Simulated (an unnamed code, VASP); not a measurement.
## CdSnTeSe: VASP beside the unnamed code

One calculation is typed for both programs; each brings its own data sets and cutoff. How far apart do they land? The cell is invented: As first built, before any earlier steps moved the atoms (in the runner's words): it takes the ZnCdTeSe structure with some of its atoms replaced by other elements, volume scaled by an estimate. It may not be a known or stable phase. The cell is taken from a series of VASP runs on this material, whose earlier steps may have relaxed, scaled or displaced it; both programs get it as it stands.

Calculated with the unnamed code; plane waves, with VASP 6.6.1 beside it; band structure at r2SCAN and single point at r2SCAN.

**1. Set-up**

It takes space group Cm (No. 8, monoclinic). Conventional cell: a = 8.564 Å, b = 4.930 Å, c = 6.350 Å, α = 90.00°, β = 90.00°, γ = 90.00°. Te has 3 Cd at 2.91 Å and 2 Sn at 3.03 to 3.32 Å nearest. Sn has 3 Se at 2.85 Å and 2 Te at 3.03 to 3.32 Å nearest. Nearest to Cd lie 1 Se at 2.71 Å and 3 Te at 2.91 Å. Se has 1 Cd at 2.71 Å and 3 Sn at 2.85 Å nearest. As first built, before any earlier steps moved the atoms (in the runner's words): sites of the ZnCdTeSe structure (space group 8) filled with other elements, volume scaled by an estimate. Farther neighbours and most contacts between anions are not listed.

Coordinates:

```xyz
4
Lattice="4.2822 -2.4649 0.0033 4.2822 2.4649 0.0033 -0.0049 0.0000 6.3504" Properties=species:S:1:pos:R:3 pbc="T T T"
Te    5.7057    0.0000    2.5693
Sn    5.7035    0.0000    5.8850
Cd    2.8538    0.0000    3.1624
Se    2.8523    0.0000    5.8727
```

**2. VASP: band structure, r2SCAN**

With cell and atoms fixed, the geometry can't cause a difference; cores, projectors, grids and the points listed under the comparison can.

Lines of VASP's logs that name or quote its potential files are left out.

INCAR

```
SYSTEM = CdSnTeSe
PREC = Accurate
ENCUT = 400
EDIFF = 1E-06
NELM = 100
ISMEAR = -1
SIGMA = 0.05
LREAL = .FALSE.
ALGO = Normal
METAGGA = R2SCAN
LASPH = .TRUE.
NBANDS = 33
LORBIT = 11
LWAVE = .FALSE.
LCHARG = .FALSE.
KPAR = 2
```

POSCAR

```
CdSnTeSe
1.0
    4.2821755046     -2.4648839863      0.0032606012
    4.2821755046      2.4648839863      0.0032606012
   -0.0048951420      0.0000000000      6.3504337046
Te Sn Cd Se
1 1 1 1
Direct
    0.6664450321      0.6664450321      0.4039094724
    0.6664870003      0.6664870003      0.9260206833
    0.3334979470      0.3334979470      0.4976464792
    0.3335700207      0.3335700207      0.9244223653
```

KPOINTS

```
Automatic mesh
0
Gamma
5 5 3
0 0 0
```

KPOINTS_OPT

```
Line mode
16
Line-mode
Reciprocal
  0.00000000   0.00000000   0.00000000 GAMMA
 -0.33283308   0.33283308   0.00000000 X

 -0.33283308   0.33283308   0.00000000 X
  0.00000000   0.50000000   0.00000000 S

  0.00000000   0.50000000   0.00000000 S
  0.00000000   0.50000000  -0.50000000 R

  0.00000000   0.50000000  -0.50000000 R
 -0.33283308   0.33283308  -0.50000000 A

 -0.33283308   0.33283308  -0.50000000 A
  0.00000000   0.00000000  -0.50000000 Z

  0.00000000   0.00000000  -0.50000000 Z
  0.00000000   0.00000000   0.00000000 GAMMA

  0.00000000   0.00000000   0.00000000 GAMMA
  0.50000000   0.50000000   0.00000000 Y

  0.50000000   0.50000000   0.00000000 Y
  0.33283308   0.66716692   0.00000000 X1

  0.33283308   0.66716692   0.00000000 X1
  0.33283308   0.66716692  -0.50000000 A1

  0.33283308   0.66716692  -0.50000000 A1
  0.50000000   0.50000000  -0.50000000 T

  0.50000000   0.50000000  -0.50000000 T
  0.50000000   0.50000000   0.00000000 Y

  0.00000000   0.00000000  -0.50000000 Z
  0.50000000   0.50000000  -0.50000000 T
```

Potentials, in the order of the species: Te, Sn_d, Cd and Se (PBE family, release 64).

Run with:

```
$ mpirun -np 2 vasp_std
```

Numbers of over 12 decimals in the logs are rounded to 6 here.

The program printed:

```text
[banner, memory and clock lines left out]
running    2 mpi-ranks, on    1 nodes
 distrk:  each k-point on    1 cores,    2 groups
 distr:  one band on    1 cores,    1 groups

 POSCAR found type information on POSCAR TeSnCdSe
 POSCAR found :  4 types and       4 ions
|                                                                             |
|               ----> ADVICE to this user running VASP <----                  |
|                                                                             |
|     You enforced a specific xc type in the INCAR file but a different       |
|     [... a line on the potential file left out ...]
|     I HOPE YOU KNOW WHAT YOU ARE DOING!                                     |
|                                                                             |

|                                                                             |
|           W    W    AA    RRRRR   N    N  II  N    N   GGGG   !!!           |
|           W    W   A  A   R    R  NN   N  II  NN   N  G    G  !!!           |
|           W    W  A    A  R    R  N N  N  II  N N  N  G       !!!           |
|           W WW W  AAAAAA  RRRRR   N  N N  II  N  N N  G  GGG   !            |
|           WW  WW  A    A  R   R   N   NN  II  N   NN  G    G                |
|           W    W  A    A  R    R  N    N  II  N    N   GGGG   !!!           |
|                                                                             |
|     Inconsistent Bravais lattice types found for crystalline and            |
|     reciprocal lattice:                                                     |
|                                                                             |
|        Crystalline: simple monoclinic                                       |
|        Reciprocal : base centered orthorhombic                              |
|                    (instead of simple monoclinic)                           |
|                                                                             |
|     In most cases this is due to inaccuracies in the specification of       |
|     the crytalline lattice vectors.                                         |
|                                                                             |
|     Suggested SOLUTIONS:                                                    |
|      ) Refine the lattice parameters of your structure,                     |
|      ) and/or try changing SYMPREC.                                         |
|                                                                             |

 LDA part: xc-table for (None), standard interpolation
 POSCAR, INCAR and KPOINTS ok, starting setup
 FFT: planning ... GRIDC
 FFT: planning ... GRID_SOFT
 FFT: planning ... GRID
 WAVECAR not read
 entering main loop
       N       E                     dE             d eps       ncg     rms          rms(c)
DAV:   1     0.209501149590E+03    0.20950E+03   -0.15168E+04  2605   0.104E+03
DAV:   2    -0.613267118137E+02   -0.27083E+03   -0.25699E+03  2605   0.324E+02
DAV:   3    -0.932265742657E+02   -0.31900E+02   -0.31498E+02  3023   0.101E+02
DAV:   4    -0.943435386533E+02   -0.11170E+01   -0.11157E+01  2911   0.200E+01
DAV:   5    -0.943714511019E+02   -0.27912E-01   -0.27911E-01  3452   0.327E+00    0.638E+00
DAV:   6    -0.861761202104E+02    0.81953E+01   -0.38668E+00  2898   0.187E+01    0.728E+00
DAV:   7    -0.861500168442E+02    0.26103E-01   -0.38261E-01  2925   0.346E+00    0.458E+00
DAV:   8    -0.861626361991E+02   -0.12619E-01   -0.95831E-02  2918   0.217E+00    0.120E+00
DAV:   9    -0.861687852101E+02   -0.61490E-02   -0.19829E-02  3081   0.733E-01    0.401E-01
DAV:  10    -0.861685303439E+02    0.25487E-03   -0.45659E-03  2892   0.504E-01    0.106E-01
DAV:  11    -0.861685366475E+02   -0.63036E-05   -0.29009E-04  2950   0.137E-01    0.520E-02
DAV:  12    -0.861685681412E+02   -0.31494E-04   -0.69580E-05  2754   0.568E-02    0.207E-02
DAV:  13    -0.861685718550E+02   -0.37138E-05   -0.11352E-05  2894   0.212E-02    0.746E-03
DAV:  14    -0.861685729292E+02   -0.10743E-05   -0.14603E-06  2631   0.716E-03    0.392E-03
DAV:  15    -0.861685722378E+02    0.69145E-06   -0.81088E-07  2081   0.626E-03
   1 F= -.86168572E+02 E0= -.86166455E+02  d E =-.423446E-02
 Start KPOINTS_OPT (optional k-point list driver)
k-point batch [1-38\192]
       N       E                     dE             ncg
DAV:   1     0.519854895273E+03   -0.26402E+05     2601
DAV:   2    -0.967674796201E+04   -0.10197E+05     2557
DAV:   3    -0.108529293154E+05   -0.11762E+04     3055
DAV:   4    -0.108929530684E+05   -0.40024E+02     2864
DAV:   5    -0.108940007150E+05   -0.10476E+01     3492
DAV:   6    -0.108940327888E+05   -0.32074E-01     3080
DAV:   7    -0.108940343294E+05   -0.15406E-02     3821
DAV:   8    -0.108940343387E+05   -0.92601E-05     2437
DAV:   9    -0.108940343389E+05   -0.25952E-06     2020
[...]
k-point batch [191-192\192]
       N       E                     dE             ncg
DAV:   1     0.274920040550E+05   -0.18545E+04      140
DAV:   2     0.269549977722E+05   -0.53701E+03      132
DAV:   3     0.268950622933E+05   -0.59935E+02      160
DAV:   4     0.268930761509E+05   -0.19861E+01      135
DAV:   5     0.268930268499E+05   -0.49301E-01      184
DAV:   6     0.268930248640E+05   -0.19859E-02      151
DAV:   7     0.268930246958E+05   -0.16818E-03      200
DAV:   8     0.268930246950E+05   -0.82463E-06      134
```

From OUTCAR (step 2):

```text
ion  position               nearest neighbor table
   1  0.666  0.666  0.404-   3 2.91   3 2.91   3 2.91   2 3.03   2 3.32
   2  0.666  0.666  0.926-   4 2.85   4 2.85   4 2.85   1 3.03   1 3.32
   3  0.333  0.333  0.498-   4 2.71   1 2.91   1 2.91   1 2.91
   4  0.334  0.334  0.924-   3 2.71   2 2.85   2 2.85   2 2.85

  LATTYP: Found a simple monoclinic cell.
 ALAT       =     4.9297679726
 B/A-ratio  =     1.2881814371
 C/A-ratio  =     1.0022621872
 COS(beta)  =    -0.4988714594

 Subroutine GETGRP returns: Found  1 space group operations
 (whereof  1 operations were pure point group operations)

The static configuration has the point symmetry C_1 .

 Found     38 irreducible k-points:

   k-points           NKPTS =     38   k-points in BZ     NKDIM =     38   number of bands    NBANDS=     33

   dimension x,y,z NGX =    32 NGY =   32 NGZ =   42
   dimension x,y,z NGXF=    64 NGYF=   64 NGZF=   84

   ENCUT  =  400.0 eV  29.40 Ry    5.42 a.u.   8.06  8.06 10.36*2*pi/ulx,y,z

   NELECT =      38.0000    total number of electrons

 k-points in reciprocal lattice and weights: Automatic mesh
   0.00000000  0.00000000  0.00000000       0.013
   0.20000000  0.00000000 -0.00000000       0.027
  -0.00000000 -0.20000000  0.00000000       0.027
   0.40000000  0.00000000  0.00000000       0.027
  -0.00000000 -0.40000000  0.00000000       0.027
   0.20000000  0.20000000  0.00000000       0.027
   0.40000000  0.20000000  0.00000000       0.027
  -0.20000000 -0.40000000 -0.00000000       0.027
  -0.40000000  0.20000000 -0.00000000       0.027
[...]
-0.40000000  0.40000000  0.33333333       0.027
   0.40000000 -0.40000000  0.33333333       0.027

 average (electrostatic) potential at core
       1 -96.0518       2-109.2544       3 -44.2119       4 -59.2052

 E-fermi :   3.2356

 k-point     1 :       0.0000    0.0000    0.0000
  band No.  band energies     occupation
    ...
     16       0.0320      2.00000
     17       1.7950      2.00000
     18       1.8049      2.00000
     19       1.8471      2.00000
     20       3.2050      1.29728
     21       5.3988      0.00000
     22       5.4009      0.00000
     23       7.7995      0.00000
     24       7.8054      0.00000
     25       8.6203      0.00000
    ...

 k-point     2 :       0.2000    0.0000   -0.0000
  band No.  band energies     occupation
    ...
     15      -0.2697      2.00000
     16       0.1618      2.00000
     17       1.2799      2.00000
     18       1.5081      2.00000
     19       1.5968      2.00000
     20       4.4607      0.00000
     21       5.2938      0.00000
     22       6.1266      0.00000
     23       7.5948      0.00000
     24       8.3660      0.00000
    ...

 k-point     3 :      -0.0000   -0.2000    0.0000
  band No.  band energies     occupation
    ...
     15      -0.2697      2.00000
     16       0.1618      2.00000
     17       1.2799      2.00000
     18       1.5081      2.00000
     19       1.5968      2.00000
     20       4.4607      0.00000
     21       5.2938      0.00000
     22       6.1266      0.00000
     23       7.5948      0.00000
     24       8.3660      0.00000
    ...

  Total       -0.0152437     -0.0105847     -0.0049367      0.0000000      0.0000003      0.0009666
  in kB       -0.1821823     -0.1265006     -0.0590002      0.0000004      0.0000039      0.0115516
  external PRESSURE =      -0.1225611 kB  Pullay stress =       0.0000000 kB

  energy-cutoff  :      400.00
  volume of cell :      134.06
      direct lattice vectors                 reciprocal lattice vectors
     4.282175505 -2.464883986  0.003260601     0.116763011 -0.202849304  0.000090005
     4.282175505  2.464883986  0.003260601     0.116763011  0.202849304  0.000090005
    -0.004895142  0.000000000  6.350433705    -0.000119903  0.000000000  0.157469467

 POSITION                                       TOTAL-FORCE (eV/Angst)
 -----------------------------------------------------------------------------------
      5.70569      0.00000      2.56935        -0.001061      0.000000      0.005198
      5.70350      0.00000      5.88498         0.000398     -0.000002      0.000060
      2.85376      0.00000      3.16245        -0.000002      0.000000     -0.004334
      2.85229      0.00000      5.87266         0.000665      0.000001     -0.000924
 -----------------------------------------------------------------------------------
    total drift:                               -0.000370      0.000001      0.001048

  FREE ENERGIE OF THE ION-ELECTRON SYSTEM (eV)
  ---------------------------------------------------
  free  energy   TOTEN  =       -86.1685722378 eV

  energy  without entropy=      -86.1643377811  energy(sigma->0) =      -86.16645501

 total charge
# of ion       s       p       d       tot
------------------------------------------
    1        1.364   2.043   0.024   3.432
    2        1.344   0.773   9.981  12.098
    3        0.435   0.254   9.556  10.245
    4        1.477   2.362   0.024   3.864
--------------------------------------------------
tot          4.621   5.433  19.585  29.639

[... 3 further parts left out ...]
```

Within 0.02 Å the cell has space group P3m1; at a tight tolerance a small distortion makes it Cm.

(Part 1 of 2 ends here.)

[Lines on the potential files, build, host, timing and source positions are cut from VASP's logs without a mark.]

[Logs are printed without paths, hosts, clocks, repeated set-up lines and the standing remarks that a program may print on its own settings, such as how far it seeks lower states.]

[Hosts, paths, dates, database ids (printed as entryN), source tags and the programs' standing remarks are cut or masked in the printed files.]
